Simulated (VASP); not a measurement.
# MoS2: band edges, masses and strain, part 2 of 10

Wanted: where the band edges of MoS2 lie, how heavy the carriers are and how strain moves the gap. The start is a cell from a database of measured crystal structures.

VASP 6.6.1, plane waves and PAW; the level of theory is named at each step.

So far: Set-up; Relaxation of the atoms.

## 3. Bands on a dense mesh

Level of this step: PBEsol; plane waves and PAW (Mo_sv, S) (VASP).

A dense even mesh and a path are solved together, since either alone can miss a band edge.

Input file INCAR:

```
SYSTEM = MoS2
PREC = Accurate
ENCUT = 400
EDIFF = 1E-06
NELM = 100
ISMEAR = 0
SIGMA = 0.02
LREAL = .FALSE.
ALGO = Normal
GGA = PS
NBANDS = 26
LASPH = .TRUE.
LORBIT = 11
LWAVE = .FALSE.
LCHARG = .FALSE.
KPAR = 4
ISIF = 2
```

Input file POSCAR:

```
MoS2
1.0
    1.5799999400      0.9122133910      6.1500000000
   -1.5799999400      0.9122133910      6.1500000000
    0.0000000000     -1.8244267820      6.1500000000
Mo S
1 2
Direct
    0.0000969778      0.0000969778      0.0000969778
    0.2493547625      0.2493547625      0.2493547625
    0.4175482597      0.4175482597      0.4175482597
```

Input file KPOINTS:

```
Automatic mesh
0
Gamma
14 14 14
0 0 0
```

Input file KPOINTS_OPT:

```
Line mode
24
Line-mode
Reciprocal
  0.00000000   0.00000000   0.00000000 GAMMA
  0.50000000   0.00000000   0.00000000 L

  0.50000000   0.00000000   0.00000000 L
  0.50000000   0.18133401  -0.18133401 B1

  0.81866599   0.50000000   0.18133401 B
  0.50000000   0.50000000   0.50000000 Z

  0.50000000   0.50000000   0.50000000 Z
  0.00000000   0.00000000   0.00000000 GAMMA

  0.00000000   0.00000000   0.00000000 GAMMA
  0.34066700   0.00000000  -0.34066700 X

  0.65933300   0.34066700   0.00000000 Q
  0.50000000   0.50000000   0.00000000 F

  0.50000000   0.50000000   0.00000000 F
  0.65933300   0.65933300   0.18133401 P1

  0.65933300   0.65933300   0.18133401 P1
  0.50000000   0.50000000   0.50000000 Z

  0.50000000   0.00000000   0.00000000 L
  0.81866599   0.34066700   0.34066700 P
```

Potentials, in the order of the species: Mo_sv and S (PBE family, release 64).

The run is started by

```console
$ mpirun -np 4 vasp_std
```

The program printed:

```text
[banner, memory and clock lines left out]
running    4 mpi-ranks, on    1 nodes
 distrk:  each k-point on    1 cores,    4 groups
 distr:  one band on    1 cores,    1 groups

 POSCAR found type information on POSCAR MoS
 POSCAR found :  2 types and       3 ions
 [... a notice as in an earlier step ...]

 LDA part: xc-table for (Slater+PW92), standard interpolation
 POSCAR, INCAR and KPOINTS ok, starting setup
 FFT: planning ... GRIDC
 FFT: planning ... GRID_SOFT
 FFT: planning ... GRID
 WAVECAR not read
 entering main loop
       N       E                     dE             d eps       ncg     rms          rms(c)
DAV:   1     0.145096562196E+03    0.14510E+03   -0.11237E+04 15296   0.776E+02
DAV:   2    -0.196205048809E+02   -0.16472E+03   -0.15882E+03 18170   0.235E+02
DAV:   3    -0.248617502234E+02   -0.52412E+01   -0.52013E+01 18434   0.394E+01
DAV:   4    -0.249054933438E+02   -0.43743E-01   -0.43725E-01 18072   0.397E+00
DAV:   5    -0.249060525493E+02   -0.55921E-03   -0.55917E-03 18536   0.440E-01    0.256E+01
DAV:   6    -0.238118084790E+02    0.10942E+01   -0.75477E+00 15632   0.148E+01    0.878E+00
DAV:   7    -0.235644049069E+02    0.24740E+00   -0.28890E+00 15210   0.836E+00    0.614E+00
DAV:   8    -0.234467149163E+02    0.11769E+00   -0.48410E-01 16412   0.352E+00    0.148E+00
DAV:   9    -0.234451333751E+02    0.15815E-02   -0.16206E-02 18500   0.666E-01    0.523E-01
DAV:  10    -0.234447323089E+02    0.40107E-03   -0.15068E-03 17066   0.254E-01    0.150E-01
DAV:  11    -0.234447752717E+02   -0.42963E-04   -0.25859E-04 17514   0.794E-02    0.670E-02
DAV:  12    -0.234447592435E+02    0.16028E-04   -0.44913E-05 16320   0.325E-02    0.302E-02
DAV:  13    -0.234447653027E+02   -0.60592E-05   -0.63908E-06 16148   0.124E-02    0.626E-03
DAV:  14    -0.234447653338E+02   -0.31083E-07   -0.54452E-07 13976   0.371E-03
   1 F= -.23444765E+02 E0= -.23444765E+02  d E =-.367254-101
 Start KPOINTS_OPT (optional k-point list driver)
k-point batch [1-216\216]
       N       E                     dE             ncg
DAV:   1    -0.140390658349E+05   -0.15612E+06    11736
DAV:   2    -0.488048169661E+05   -0.34766E+05    13768
DAV:   3    -0.498408306855E+05   -0.10360E+04    13536
DAV:   4    -0.498493304617E+05   -0.84998E+01    13606
DAV:   5    -0.498494391055E+05   -0.10864E+00    13656
DAV:   6    -0.498494410654E+05   -0.19599E-02    13732
DAV:   7    -0.498494411082E+05   -0.42780E-04    13602
DAV:   8    -0.498494411091E+05   -0.90931E-06     9962
```

The job ended after 2.3 min (4 MPI ranks of Intel Xeon 6975P-C (Granite Rapids), shared host; peak memory 2.2 GiB; 8.1 min of CPU time).

OUTCAR, selected parts (step 3):

```text
The static configuration has the point symmetry C_3v.

 Found    288 irreducible k-points:

   k-points           NKPTS =    288   k-points in BZ     NKDIM =    288   number of bands    NBANDS=     26

   NELECT =      26.0000    total number of electrons

 E-fermi :   7.8516

 k-point     1 :       0.0000    0.0000    0.0000
  band No.  band energies     occupation
    ...
      9       4.1635      2.00000
     10       5.2888      2.00000
     11       5.2888      2.00000
     12       6.3147      2.00000
     13       6.3408      2.00000
     14       9.6013      0.00000
     15       9.6013      0.00000
     16      10.0126      0.00000
     17      10.0126      0.00000
     18      13.0007      0.00000
    ...

 k-point     2 :       0.0714    0.0000    0.0000
  band No.  band energies     occupation
    ...
      9       4.2472      2.00000
     10       4.9807      2.00000
     11       5.1602      2.00000
     12       6.2824      2.00000
     13       6.5108      2.00000
     14       9.5343      0.00000
     15       9.7338      0.00000
     16       9.7366      0.00000
     17       9.9305      0.00000
     18      13.3820      0.00000
    ...

  Total       -0.5297122     -0.5297122      0.0329122      0.0000000      0.0000000      0.0000000
  in kB      -15.9577148    -15.9577148      0.9914879      0.0000000      0.0000000      0.0000000
  external PRESSURE =     -10.3079806 kB  Pullay stress =       0.0000000 kB

 POSITION                                       TOTAL-FORCE (eV/Angst)
 -----------------------------------------------------------------------------------
      0.00000      0.00000      0.00179         0.000000     -0.000000      0.000337
      0.00000      0.00000      4.60060         0.000000      0.000000     -0.000556
      0.00000      0.00000      7.70377         0.000000      0.000000      0.000220
 -----------------------------------------------------------------------------------
    total drift:                                0.000000      0.000000      0.000080

  FREE ENERGIE OF THE ION-ELECTRON SYSTEM (eV)
  ---------------------------------------------------
  free  energy   TOTEN  =       -23.4447653338 eV

  energy  without entropy=      -23.4447653338  energy(sigma->0) =      -23.44476533

 total charge
# of ion       s       p       d       tot
------------------------------------------
    1        2.298   6.228   3.982  12.508
    2        1.358   2.322   0.000   3.681
    3        1.359   2.322   0.000   3.680
--------------------------------------------------
tot          5.015  10.872   3.982  19.869

[... 5 parts as in an earlier step ...]

[... 7 further parts left out ...]
```

Numbers from this step:

| Quantity | Value |
| --- | --- |
| SCF cycles | 14 |
| bands | 26 |
| irreducible k-points | 288 |
| Fermi energy | 7.852 eV |
| pressure | -1.031 GPa |
| least gap on mesh and path | 0.8841 eV |
| least direct gap on mesh and path | 1.734 eV |
| conduction bottom at k | 0.1777, 0, -0.1777 |
| least direct gap at k | 0.5, 0.1656, -0.1656 |

The electronic bands at the labelled points (eV, zero at the valence-band top; v1 is the highest filled band, c1 the lowest empty one):

```tsv
point	v4	v3	v2	v1	c1	c2	c3	c4
Γ	-2.27	-2.27	-1.24	-1.21	2.05	2.05	2.46	2.46
0.48 of the way	-3.24	-2.57	-1.61	-1.48	1.21	1.82	2.53	3.00
L	-4.00	-2.36	-1.60	-1.49	1.62	2.02	3.46	3.48
0.48 of the way	-3.84	-3.06	-2.54	-1.10	1.42	2.27	2.66	3.97
B1	-4.38	-3.79	-2.82	-0.77	1.03	2.25	3.02	4.25
jump to B	-4.38	-3.79	-2.82	-0.77	1.03	2.25	3.02	4.25
0.48 of the way	-4.13	-2.78	-1.93	-1.56	1.46	1.84	2.18	3.61
Z	-3.41	-2.24	-2.24	0.00	2.15	2.15	2.32	2.32
0.52 of the way	-2.58	-2.25	-2.25	-0.31	2.08	2.08	2.40	2.40
Γ	-2.27	-2.27	-1.24	-1.21	2.05	2.05	2.46	2.46
0.48 of the way	-3.71	-2.69	-1.54	-1.49	0.91	1.79	2.25	3.60
X	-4.39	-3.71	-2.88	-0.75	1.00	2.26	3.00	4.26
jump to Q	-4.39	-3.71	-2.88	-0.75	1.00	2.26	3.00	4.26
0.48 of the way	-4.04	-3.30	-2.76	-1.01	1.50	2.45	2.96	3.63
F	-3.92	-2.94	-1.79	-1.32	1.58	2.16	2.98	3.92
0.48 of the way	-3.93	-2.91	-1.78	-1.32	1.58	2.17	2.99	3.89
P1	-3.94	-2.81	-1.75	-1.34	1.58	2.19	3.04	3.80
0.48 of the way	-3.24	-2.56	-2.40	-1.41	1.64	2.04	2.13	3.24
Z	-3.41	-2.24	-2.24	0.00	2.15	2.15	2.32	2.32
jump to L	-4.00	-2.36	-1.60	-1.49	1.62	2.02	3.46	3.48
0.48 of the way	-3.98	-2.51	-1.64	-1.43	1.61	2.09	3.32	3.58
P	-3.94	-2.81	-1.75	-1.34	1.58	2.19	3.04	3.80
```

Of the projections kept (Mo, S), the largest for each band there; the rest of the weight can lie on other orbitals:

```tsv
point	v4	v3	v2	v1	c1	c2	c3	c4
Γ	Mo 0.62	Mo 0.62	S 0.58	Mo 0.53	S 0.51	S 0.51	S 0.61	S 0.61
L	Mo 0.57	S 0.72	S 0.82	Mo 0.71	Mo 0.96	Mo 0.92	Mo 0.63	Mo 0.62
B1	S 0.64	S 0.78	S 0.67	Mo 0.84	Mo 0.92	Mo 0.79	Mo 0.78	Mo 0.71
B	S 0.64	S 0.78	S 0.67	Mo 0.84	Mo 0.92	Mo 0.79	Mo 0.78	Mo 0.71
Z	Mo 0.71	Mo 0.63	Mo 0.63	Mo 0.70	S 0.52	S 0.52	S 0.60	S 0.60
Γ	Mo 0.62	Mo 0.62	S 0.58	Mo 0.53	S 0.51	S 0.51	S 0.61	S 0.61
```

At this level the gap is 0.88 eV.

On this path the gap is indirect, 0.88 eV, with the valence top at Z and the conduction bottom between Γ and X. The least direct gap is 1.73 eV.

## 4. Effective masses

Masses follow from the curvature at each edge; two step lengths test the parabola and the numerical noise.

Input file INCAR:

```
SYSTEM = MoS2
PREC = Accurate
ENCUT = 400
EDIFF = 1E-08
NELM = 100
ISMEAR = 0
SIGMA = 0.02
LREAL = .FALSE.
ALGO = Normal
GGA = PS
NBANDS = 19
LASPH = .TRUE.
LORBIT = 11
LWAVE = .FALSE.
LCHARG = .FALSE.
KPAR = 4
```

POSCAR is that of step 3.

Input file KPOINTS:

```
Automatic mesh
0
Gamma
10 10 10
0 0 0
```

Input file KPOINTS_OPT:

```
points round the band edges
26
Reciprocal
  0.5000000000   0.5000000000   0.5000000000 1
  0.1777393000   0.0000000000  -0.1777393000 1
  0.4979882816   0.5020117184   0.5000000000 1
  0.5020117184   0.4979882816   0.5000000000 1
  0.4988385338   0.4988385338   0.5023229323 1
  0.5011614662   0.5011614662   0.4976770677 1
  0.4921695768   0.4921695768   0.4921695768 1
  0.5078304232   0.5078304232   0.5078304232 1
  0.4924560560   0.5075439440   0.5000000000 1
  0.5075439440   0.4924560560   0.5000000000 1
  0.4956445019   0.4956445019   0.5087109962 1
  0.5043554981   0.5043554981   0.4912890038 1
  0.4706359130   0.4706359130   0.4706359130 1
  0.5293640870   0.5293640870   0.5293640870 1
  0.1757275816   0.0020117184  -0.1777393000 1
  0.1797510184  -0.0020117184  -0.1777393000 1
  0.1765778338  -0.0011614662  -0.1754163677 1
  0.1789007662   0.0011614662  -0.1800622323 1
  0.1699088768  -0.0078304232  -0.1855697232 1
  0.1855697232   0.0078304232  -0.1699088768 1
  0.1701953560   0.0075439440  -0.1777393000 1
  0.1852832440  -0.0075439440  -0.1777393000 1
  0.1733838019  -0.0043554981  -0.1690283038 1
  0.1820947981   0.0043554981  -0.1864502962 1
  0.1483752130  -0.0293640870  -0.2071033870 1
  0.2071033870   0.0293640870  -0.1483752130 1
```

The run is started by

```console
$ mpirun -np 4 vasp_std
```

The program printed:

```text
[... set-up lines as in an earlier step ...]
 entering main loop
       N       E                     dE             d eps       ncg     rms          rms(c)
DAV:   1     0.150300616622E+03    0.15030E+03   -0.11866E+04  4536   0.107E+03
DAV:   2    -0.191802650292E+02   -0.16948E+03   -0.16524E+03  5569   0.292E+02
DAV:   3    -0.248448250153E+02   -0.56646E+01   -0.56228E+01  5360   0.507E+01
DAV:   4    -0.249052907635E+02   -0.60466E-01   -0.60437E-01  5560   0.558E+00
DAV:   5    -0.249060984377E+02   -0.80767E-03   -0.80762E-03  5371   0.606E-01    0.256E+01
DAV:   6    -0.238117237633E+02    0.10944E+01   -0.10207E+01  4696   0.202E+01    0.885E+00
DAV:   7    -0.235573662172E+02    0.25436E+00   -0.37764E+00  4552   0.115E+01    0.591E+00
DAV:   8    -0.234458469868E+02    0.11152E+00   -0.54574E-01  4947   0.470E+00    0.178E+00
DAV:   9    -0.234461586024E+02   -0.31162E-03   -0.24599E-02  5502   0.957E-01    0.635E-01
DAV:  10    -0.234448329167E+02    0.13257E-02   -0.10406E-02  4994   0.713E-01    0.142E-01
DAV:  11    -0.234448112294E+02    0.21687E-04   -0.52961E-04  5005   0.167E-01    0.407E-02
DAV:  12    -0.234447919907E+02    0.19239E-04   -0.81506E-05  5022   0.595E-02    0.241E-02
DAV:  13    -0.234448019014E+02   -0.99107E-05   -0.18034E-05  4872   0.245E-02    0.821E-03
DAV:  14    -0.234448019553E+02   -0.53954E-07   -0.12204E-06  5774   0.668E-03    0.338E-03
DAV:  15    -0.234448019840E+02   -0.28711E-07   -0.59417E-07  4963   0.430E-03    0.211E-03
DAV:  16    -0.234448019648E+02    0.19261E-07   -0.14212E-07  5363   0.256E-03    0.127E-03
DAV:  17    -0.234448019737E+02   -0.89644E-08   -0.78372E-09  3113   0.715E-04
   1 F= -.23444802E+02 E0= -.23444802E+02  d E =-.388719E-78
 Start KPOINTS_OPT (optional k-point list driver)
k-point batch [1-26\26]
       N       E                     dE             ncg
DAV:   1     0.182875316429E+04   -0.12075E+05     1044
DAV:   2    -0.251731907169E+04   -0.43461E+04     1305
DAV:   3    -0.265178867201E+04   -0.13447E+03     1163
DAV:   4    -0.265353770376E+04   -0.17490E+01     1237
DAV:   5    -0.265356593183E+04   -0.28228E-01     1174
DAV:   6    -0.265356660617E+04   -0.67434E-03     1293
DAV:   7    -0.265356662094E+04   -0.14770E-04     1179
DAV:   8    -0.265356662144E+04   -0.50090E-06     1269
DAV:   9    -0.265356662147E+04   -0.20628E-07      817
DAV:  10    -0.265356662146E+04    0.64438E-09      725
```

Run time: 46 s. Hardware: 4 MPI ranks; peak memory 1.3 GiB.

From OUTCAR (step 4):

```text
The static configuration has the point symmetry C_3v.

 Found    116 irreducible k-points:

   NELECT =      26.0000    total number of electrons

 E-fermi :   7.8144

 k-point     1 :       0.0000    0.0000    0.0000
  band No.  band energies     occupation
    ...
      9       4.1636      2.00000
     10       5.2889      2.00000
     11       5.2889      2.00000
     12       6.3149      2.00000
     13       6.3409      2.00000
     14       9.6014      0.00000
     15       9.6014      0.00000
     16      10.0127      0.00000
     17      10.0127      0.00000
     18      13.0009      0.00000
    ...

 k-point     2 :       0.1000    0.0000    0.0000
  band No.  band energies     occupation
    ...
      9       4.3258      2.00000
     10       4.7558      2.00000
     11       5.0484      2.00000
     12       6.2759      2.00000
     13       6.5553      2.00000
     14       9.4912      0.00000
     15       9.5485      0.00000
     16       9.8143      0.00000
     17       9.8918      0.00000
     18      13.7008      0.00000
    ...

  Total       -0.5287993     -0.5287993      0.0326585      0.0000000     -0.0000000      0.0000000
  in kB      -15.9302140    -15.9302140      0.9838467      0.0000000     -0.0000000      0.0000000
  external PRESSURE =     -10.2921938 kB  Pullay stress =       0.0000000 kB

 POSITION                                       TOTAL-FORCE (eV/Angst)
 -----------------------------------------------------------------------------------
      0.00000      0.00000      0.00179         0.000000      0.000000      0.000340
      0.00000      0.00000      4.60060         0.000000      0.000000     -0.000278
      0.00000      0.00000      7.70377         0.000000      0.000000     -0.000063
 -----------------------------------------------------------------------------------
    total drift:                               -0.000000      0.000000      0.000084

  FREE ENERGIE OF THE ION-ELECTRON SYSTEM (eV)
  ---------------------------------------------------
  free  energy   TOTEN  =       -23.4448019737 eV

  energy  without entropy=      -23.4448019737  energy(sigma->0) =      -23.44480197

[... 9 parts as in an earlier step ...]

[... 5 further parts left out ...]
```

Numbers from this step:

- SCF cycles: 17
- bands: 19
- irreducible k-points: 116
- Fermi energy: 7.814 eV
- pressure: -1.029 GPa
- least direct gap at k: -0.3, 0.3, 0

Central differences; holes have negative curvature. Effective masses along the Cartesian axes:

```tsv
edge	band from the gap	direction	step (Å⁻¹)	mass (electron masses)
VBM	-1	x	0.008	-0.6531
VBM	-1	y	0.008	-0.6532
VBM	-1	z	0.008	-0.9039
VBM	-1	x	0.03	-0.6863
VBM	-1	y	0.03	-0.6877
VBM	-1	z	0.03	-0.8961
CBM	1	x	0.008	0.7638
CBM	1	y	0.008	0.6733
CBM	1	z	0.008	0.5332
CBM	1	x	0.03	0.7663
CBM	1	y	0.03	0.6757
CBM	1	z	0.03	0.5359
```

The run ends at a pressure of -1.03 GPa, with forces up to 3.4e-4 eV/Å.

(Part 2 of 10 ends here.)

[Lines on the potential files, build, host, timing and source positions are cut from VASP's logs without a mark.]

[Logs are printed without paths, hosts, clocks, repeated set-up lines and the standing remarks that a program may print on its own settings, such as how far it seeks lower states.]

[Hosts, paths, dates, database ids (printed as entryN), source tags and the programs' standing remarks are cut or masked in the printed files.]

[In band tables of VASP the shares of atoms and orbitals are scaled to a sum of 1 inside the atoms' spheres.]
